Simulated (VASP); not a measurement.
# ZnPtC6N6 (Fm-3m) in VASP: single point with PBE

Aim: the single point of ZnPtC6N6 with PBE.

Program: VASP 6.6.1. These are calculated values, not measurements. Logs are shortened: lines on timing, memory, paths and dates and some standing lists are left out, and cuts for length are marked.

## 1. The crystal as given

It takes space group Fm-3m (No. 225, cubic). The conventional cell has a = 10.510 Å, b = 10.510 Å, c = 10.510 Å, α = 90.00°, β = 90.00°, γ = 90.00°. Zn (site symmetry m-3m) is surrounded by 6 N at 2.13 Å. Around Pt (site symmetry m-3m) lie 6 C at 2.03 Å. C (site symmetry 4mm) is surrounded by 1 N at 1.09 Å. Around N (site symmetry 4mm) lie 1 C at 1.09 Å.

## 2. Single point, PBE

INCAR reads:

```
PREC = Accurate ; ENCUT = 520
EDIFF = 1E-7 ; ISMEAR = -1
SIGMA = 0.1 ; LREAL = False
LASPH = True ; NELM = 100
ALGO = Fast ; ISIF = 2
LWAVE = False ; LCHARG = False
GGA = PE ; NBANDS = 51
```

KPOINTS reads:

```
regular mesh
0
Gamma
  4 4 4
```

POSCAR reads:

```
ZnPtC6N6
1.0
    0.0000000000      5.2552000000      5.2552000000
    5.2552000000      0.0000000000      5.2552000000
    5.2552000000      5.2552000000      0.0000000000
Zn Pt C N
1 1 6 6
Direct
    0.5000000000      0.5000000000      0.5000000000
    0.0000000000      0.0000000000      0.0000000000
    0.1930000000      0.1930000000      0.8070000000
    0.8070000000      0.8070000000      0.1930000000
    0.8070000000      0.1930000000      0.1930000000
    0.1930000000      0.8070000000      0.8070000000
    0.1930000000      0.8070000000      0.1930000000
    0.8070000000      0.1930000000      0.8070000000
    0.2969000000      0.2969000000      0.7031000000
    0.7031000000      0.7031000000      0.2969000000
    0.7031000000      0.2969000000      0.2969000000
    0.2969000000      0.7031000000      0.7031000000
    0.2969000000      0.7031000000      0.2969000000
    0.7031000000      0.2969000000      0.7031000000
```

Potentials or basis: VASP PAW PBE potentials, release 64 (Zn, Pt, C, N).

Started as:

```
$ cat potpaw_PBE.64/Zn/POTCAR potpaw_PBE.64/Pt/POTCAR potpaw_PBE.64/C/POTCAR potpaw_PBE.64/N/POTCAR > POTCAR
$ mpirun -np 1 vasp_std > vasp.out
```

OUTCAR:

```text
PREC = Accurate
   ENCUT = 520
   EDIFF = 1E-7
   ISMEAR = -1
   LREAL = False
   LASPH = True
   NELM = 100
   ISIF = 2
   GGA = PE

 ion  position               nearest neighbor table
   1  0.500  0.500  0.500-   9 2.13  10 2.13  11 2.13  12 2.13  13 2.13  14 2.13
   2  0.000  0.000  0.000-   3 2.03   4 2.03   5 2.03   6 2.03   7 2.03   8 2.03
   3  0.193  0.193  0.807-   9 1.09   2 2.03
   4  0.807  0.807  0.193-  10 1.09   2 2.03
   5  0.807  0.193  0.193-  11 1.09   2 2.03
   6  0.193  0.807  0.807-  12 1.09   2 2.03
   7  0.193  0.807  0.193-  13 1.09   2 2.03
   8  0.807  0.193  0.807-  14 1.09   2 2.03
   9  0.297  0.297  0.703-   3 1.09   1 2.13
  10  0.703  0.703  0.297-   4 1.09   1 2.13
  11  0.703  0.297  0.297-   5 1.09   1 2.13
  12  0.297  0.703  0.703-   6 1.09   1 2.13
  13  0.297  0.703  0.297-   7 1.09   1 2.13
  14  0.703  0.297  0.703-   8 1.09   1 2.13

  LATTYP: Found a face centered cubic cell.
 ALAT       =    10.5104000000

  Lattice vectors:

 A1 = (   0.0000000000,   5.2552000000,   5.2552000000)
 A2 = (   5.2552000000,   0.0000000000,   5.2552000000)
 A3 = (   5.2552000000,   5.2552000000,   0.0000000000)

Analysis of symmetry for initial positions (statically):
=====================================================================
 Subroutine PRICEL returns:
 Original cell was already a primitive cell.

 Routine SETGRP: Setting up the symmetry group for a
 face centered cubic supercell.

 Subroutine GETGRP returns: Found 48 space group operations
 (whereof 48 operations were pure point group operations)
 out of a pool of 48 trial point group operations.

The static configuration has the point symmetry O_h .

Analysis of symmetry for dynamics (positions and initial velocities):
=====================================================================
 Subroutine PRICEL returns:
 Original cell was already a primitive cell.

 Routine SETGRP: Setting up the symmetry group for a
 face centered cubic supercell.

 Subroutine GETGRP returns: Found 48 space group operations
 (whereof 48 operations were pure point group operations)
 out of a pool of 48 trial point group operations.

The dynamic configuration has the point symmetry O_h .

 Subroutine INISYM returns: Found 48 space group operations
 (whereof 48 operations are pure point group operations),
 and found     1 'primitive' translations

----------------------------------------------------------------------------------------

                                     Primitive cell

  volume of cell :     290.2671

  direct lattice vectors                    reciprocal lattice vectors
     0.000000000  5.255200000  5.255200000    -0.095143858  0.095143858  0.095143858
     5.255200000  0.000000000  5.255200000     0.095143858 -0.095143858  0.095143858
     5.255200000  5.255200000  0.000000000     0.095143858  0.095143858 -0.095143858

  length of vectors
     7.431975113  7.431975113  7.431975113     0.164793995  0.164793995  0.164793995

  position of ions in fractional coordinates (direct lattice)
     0.500000000  0.500000000  0.500000000
     0.000000000  0.000000000  0.000000000
     0.193000000  0.193000000  0.807000000
     0.807000000  0.807000000  0.193000000
     0.807000000  0.193000000  0.193000000
     0.193000000  0.807000000  0.807000000
     0.193000000  0.807000000  0.193000000
     0.807000000  0.193000000  0.807000000
     0.296900000  0.296900000  0.703100000
     0.703100000  0.703100000  0.296900000
     0.703100000  0.296900000  0.296900000
     0.296900000  0.703100000  0.703100000
     0.296900000  0.703100000  0.296900000
     0.703100000  0.296900000  0.703100000

  ion indices of the primitive-cell ions
   primitive index   ion index
                 1           1
                 2           2
                 3           3
                 4           4
                 5           5
                 6           6
                 7           7
                 8           8
                 9           9
                10          10
                11          11
                12          12
                13          13
                14          14

----------------------------------------------------------------------------------------

 KPOINTS: regular mesh

Automatic generation of k-mesh.
 Grid dimensions read from file:
 generate k-points for:    4    4    4

 Generating k-lattice:

  Cartesian coordinates                     Fractional coordinates (reciprocal lattice)
    -0.023785964  0.023785964  0.023785964     0.250000000  0.000000000  0.000000000
     0.023785964 -0.023785964  0.023785964     0.000000000  0.250000000  0.000000000
     0.023785964  0.023785964 -0.023785964     0.000000000  0.000000000  0.250000000

  Length of vectors
     0.041198499  0.041198499  0.041198499

  Shift w.r.t. Gamma in fractional coordinates (k-lattice)
     0.000000000  0.000000000  0.000000000

 Subroutine IBZKPT returns following result:
 ===========================================

 Found      8 irreducible k-points:

 Following reciprocal coordinates:
            Coordinates               Weight
  0.000000  0.000000  0.000000      1.000000
  0.250000  0.000000  0.000000      8.000000
  0.500000  0.000000  0.000000      4.000000
  0.250000  0.250000  0.000000      6.000000
  0.500000  0.250000  0.000000     24.000000
 -0.250000  0.250000  0.000000     12.000000
  0.500000  0.500000  0.000000      3.000000
 -0.250000  0.500000  0.250000      6.000000
   k-points           NKPTS =      8   k-points in BZ     NKDIM =      8   number of bands    NBANDS=     51
   number of dos      NEDOS =    301   number of ions     NIONS =     14
   total plane-waves  NPLWV = 175616
   dimension x,y,z NGX =    56 NGY =   56 NGZ =   56
   dimension x,y,z NGXF=   112 NGYF=  112 NGZF=  112
   ions per type =               1   1   6   6
   NGX,Y,Z   is equivalent  to a cutoff of  12.53, 12.53, 12.53 a.u.
   NGXF,Y,Z  is equivalent  to a cutoff of  25.05, 25.05, 25.05 a.u.
 SYSTEM =  unknown system
   PREC   = accura    normal or accurate (medium, high low for compatibility)
   ISTART =      0    job   : 0-new  1-cont  2-samecut
   ICHARG =      2    charge: 1-file 2-atom 10-const
   ISPIN  =      1    spin polarized calculation?
   LNONCOLLINEAR =      F non collinear calculations
   LSORBIT =      F    spin-orbit coupling
   LASPH  =      T    aspherical Exc in radial PAW
   ENCUT  =  520.0 eV  38.22 Ry    6.18 a.u.  13.82 13.82 13.82*2*pi/ulx,y,z
   NELM   =    100;   NELMIN=  2; NELMDL= -5     # of ELM steps
   EDIFF  = 0.1E-06   stopping-criterion for ELM
   LREAL  =      F    real-space projection
   EDIFFG = 0.1E-05   stopping-criterion for IOM
   NSW    =      0    number of steps for IOM
   IBRION =     -1    ionic relax: 0-MD 1-quasi-New 2-CG
   NFREE  =      0    steps in history (QN), initial steepest desc. (CG)
   ISIF   =      2    stress and relaxation
   ISYM   =      2    0-nonsym 1-usesym 2-fastsym
   POTIM  = 0.5000    time-step for ionic-motion
   TEBEG  =    0.0;   TEEND  =   0.0 temperature during run
   PSTRESS=    0.0 pullay stress
   NELECT =      76.0000    total number of electrons
   NUPDOWN=      -1.0000    fix difference up-down
   EMIN   =  10.00;   EMAX   =-10.00  energy-range for DOS
   EFERMI =   0.00;   METHOD = LEGACY
   ISMEAR =    -1;   SIGMA  =   0.10  broadening in eV -4-tet -1-fermi 0-gaus
   EFERMI_NEDOS =   21; number of points for ismear=-14 and -15
   IALGO  =     68    algorithm
   IMIX   =      4    mixing-type and parameters
     AMIX     =   0.40;   BMIX     =  1.00
     AMIX_MAG =   1.60;   BMIX_MAG =  1.00
  volume/ion in A,a.u.               =      20.73       139.92
  Fermi-wavevector in a.u.,A,eV,Ry     =   1.047322  1.979151 14.923997  1.096883
  Thomas-Fermi vector in A             =   2.182197
   LORBIT       =      0    0 simple, 1 ext, 2 COOP (PROOUT), +10 PAW based schemes
   GGA     = PE    functional components
   LHFCALC =     F    Hartree Fock is set to
   AEXX    =    0.0000 exact exchange contribution
   IVDW    =     0    specifies the selected vdW correction
   LEPSILON=     F    determine dielectric tensor
   LRPA    =     F    only Hartree local field effects (RPA)
 non-spin polarized calculation
 RMM-DIIS sequential band-by-band and
  energy-cutoff  :      520.00
  volume of cell :      290.27
 maximum number of plane-waves:      7848
   NGX = 27   NGY = 27   NGZ = 27

 number of electron      76.0000000 magnetization

 Free energy of the ion-electron system (eV)
  ---------------------------------------------------
  ext. energy  EPLUGINS =         0.00000000
  ---------------------------------------------------
  free energy    TOTEN  =      -106.15105458 eV

  energy without entropy =     -106.15105458  energy(sigma->0) =     -106.15105458

 E-fermi :  -0.9598     XC(G=0):  -6.7703

 val. band max:       -3.3846828183   @ k =   0.5000   0.0000   0.0000
 cond. band min:       1.6927196658   @ k =   0.5000   0.5000   0.0000
 fundamental gap:      5.0774024841
 Fermi energy:        -0.9597799108

 k-point     1 :       0.0000    0.0000    0.0000
  band No.  band energies     occupation
      1     -19.7297      2.00000
      2     -19.5526      2.00000
      3     -19.5526      2.00000
      4     -19.5526      2.00000
      5     -19.5031      2.00000
      6     -19.5031      2.00000
[... 42 lines left out ...]
     49       4.4061      0.00000
     50       4.4061      0.00000
[... 369 lines left out ...]
     49       4.5146      0.00000
     50       4.8279      0.00000
 [bands above 50 left out]

------------------------ aborting loop because EDIFF is reached ----------------------------------------

  FORCE on cell =-STRESS in cart. coord.  units (eV):
  Direction    XX          YY          ZZ          XY          YZ          ZX
  --------------------------------------------------------------------------------------
  -------------------------------------------------------------------------------------
  Total       22.4850267     22.4850267     22.4850267      0.0000000      0.0000000     -0.0000000
  in kB      124.1098494    124.1098494    124.1098494      0.0000000      0.0000000     -0.0000000
  external PRESSURE =     124.1098494 kB  Pullay stress =       0.0000000 kB

 VOLUME and BASIS-vectors are now :
 -----------------------------------------------------------------------------
  energy-cutoff  :      520.00
  volume of cell :      290.27
      direct lattice vectors                 reciprocal lattice vectors
     0.000000000  5.255200000  5.255200000    -0.095143858  0.095143858  0.095143858
     5.255200000  0.000000000  5.255200000     0.095143858 -0.095143858  0.095143858
     5.255200000  5.255200000  0.000000000     0.095143858  0.095143858 -0.095143858

 POSITION                                       TOTAL-FORCE (eV/Angst)
 -----------------------------------------------------------------------------------
      5.25520      5.25520      5.25520        -0.000000     -0.000000      0.000000
      0.00000      0.00000      0.00000        -0.000000      0.000000      0.000000
      5.25520      5.25520      2.02851        -0.000000      0.000000    -10.765932
      5.25520      5.25520      8.48189        -0.000000      0.000000     10.765932
      2.02851      5.25520      5.25520       -10.765932      0.000000      0.000000
      8.48189      5.25520      5.25520        10.765932      0.000000      0.000000
      5.25520      2.02851      5.25520        -0.000000    -10.765932      0.000000
      5.25520      8.48189      5.25520        -0.000000     10.765932      0.000000
      5.25520      5.25520      3.12054        -0.000000      0.000000     10.396287
      5.25520      5.25520      7.38986        -0.000000      0.000000    -10.396287
      3.12054      5.25520      5.25520        10.396287      0.000000      0.000000
      7.38986      5.25520      5.25520       -10.396287      0.000000      0.000000
      5.25520      3.12054      5.25520        -0.000000     10.396287      0.000000
      5.25520      7.38986      5.25520        -0.000000    -10.396287      0.000000
 -----------------------------------------------------------------------------------
    total drift:                                0.000000      0.000000      0.000000

  FREE ENERGIE OF THE ION-ELECTRON SYSTEM (eV)
  ---------------------------------------------------
  free  energy   TOTEN  =      -106.1510545779 eV

  energy  without entropy=     -106.1510545778  energy(sigma->0) =     -106.15105458
```

Wall time 4.2 min (1 thread of Intel Xeon Platinum 8259CL at 2.50GHz (Skylake/Cascade Lake), shared host); peak memory 0.5 GiB.

Results:

* Free energy: -106.1511 eV
* Pressure: 12.4 GPa
* Largest force: 10.766 eV/Å
* Band gap on the k mesh: 5.08 eV, indirect (least direct gap 5.20 eV)

Forces on the atoms (eV/Å):
```
Zn    0.000   0.000   0.000
Pt    0.000   0.000   0.000
C     0.000   0.000 -10.766
C     0.000   0.000  10.766
C   -10.766   0.000   0.000
C    10.766   0.000   0.000
C     0.000 -10.766   0.000
C     0.000  10.766   0.000
N     0.000   0.000  10.396
N     0.000   0.000 -10.396
N    10.396   0.000   0.000
N   -10.396   0.000   0.000
N     0.000  10.396   0.000
N     0.000 -10.396   0.000
```

Levels at points of the mesh, in eV from the valence-band top:
```
           k point  band 34  band 35  band 36  band 37  band 38  band 39  band 40  band 41  band 42  band 43
(0.00, 0.00, 0.00)    -1.10    -1.10    -1.10    -0.34    -0.34     5.29     5.29     6.81     6.81     6.81
(0.50, 0.00, 0.00)    -0.97    -0.97    -0.96     0.00     0.00     5.21     5.21     6.55     6.91     6.91
(0.50, 0.50, 0.00)    -1.11    -0.78    -0.78    -0.34    -0.24     5.08     5.34     6.71     7.02     7.11
```

Caveat: the standard files for N, O and F lose accuracy on very short bonds; spin-orbit coupling is left out, which moves the levels of the heavy elements; forces of over 1 eV/Å show positions far from the minimum, so gaps and moduli don't describe the material at rest. PBE gaps usually lie below the measured ones, often by a third to a half.
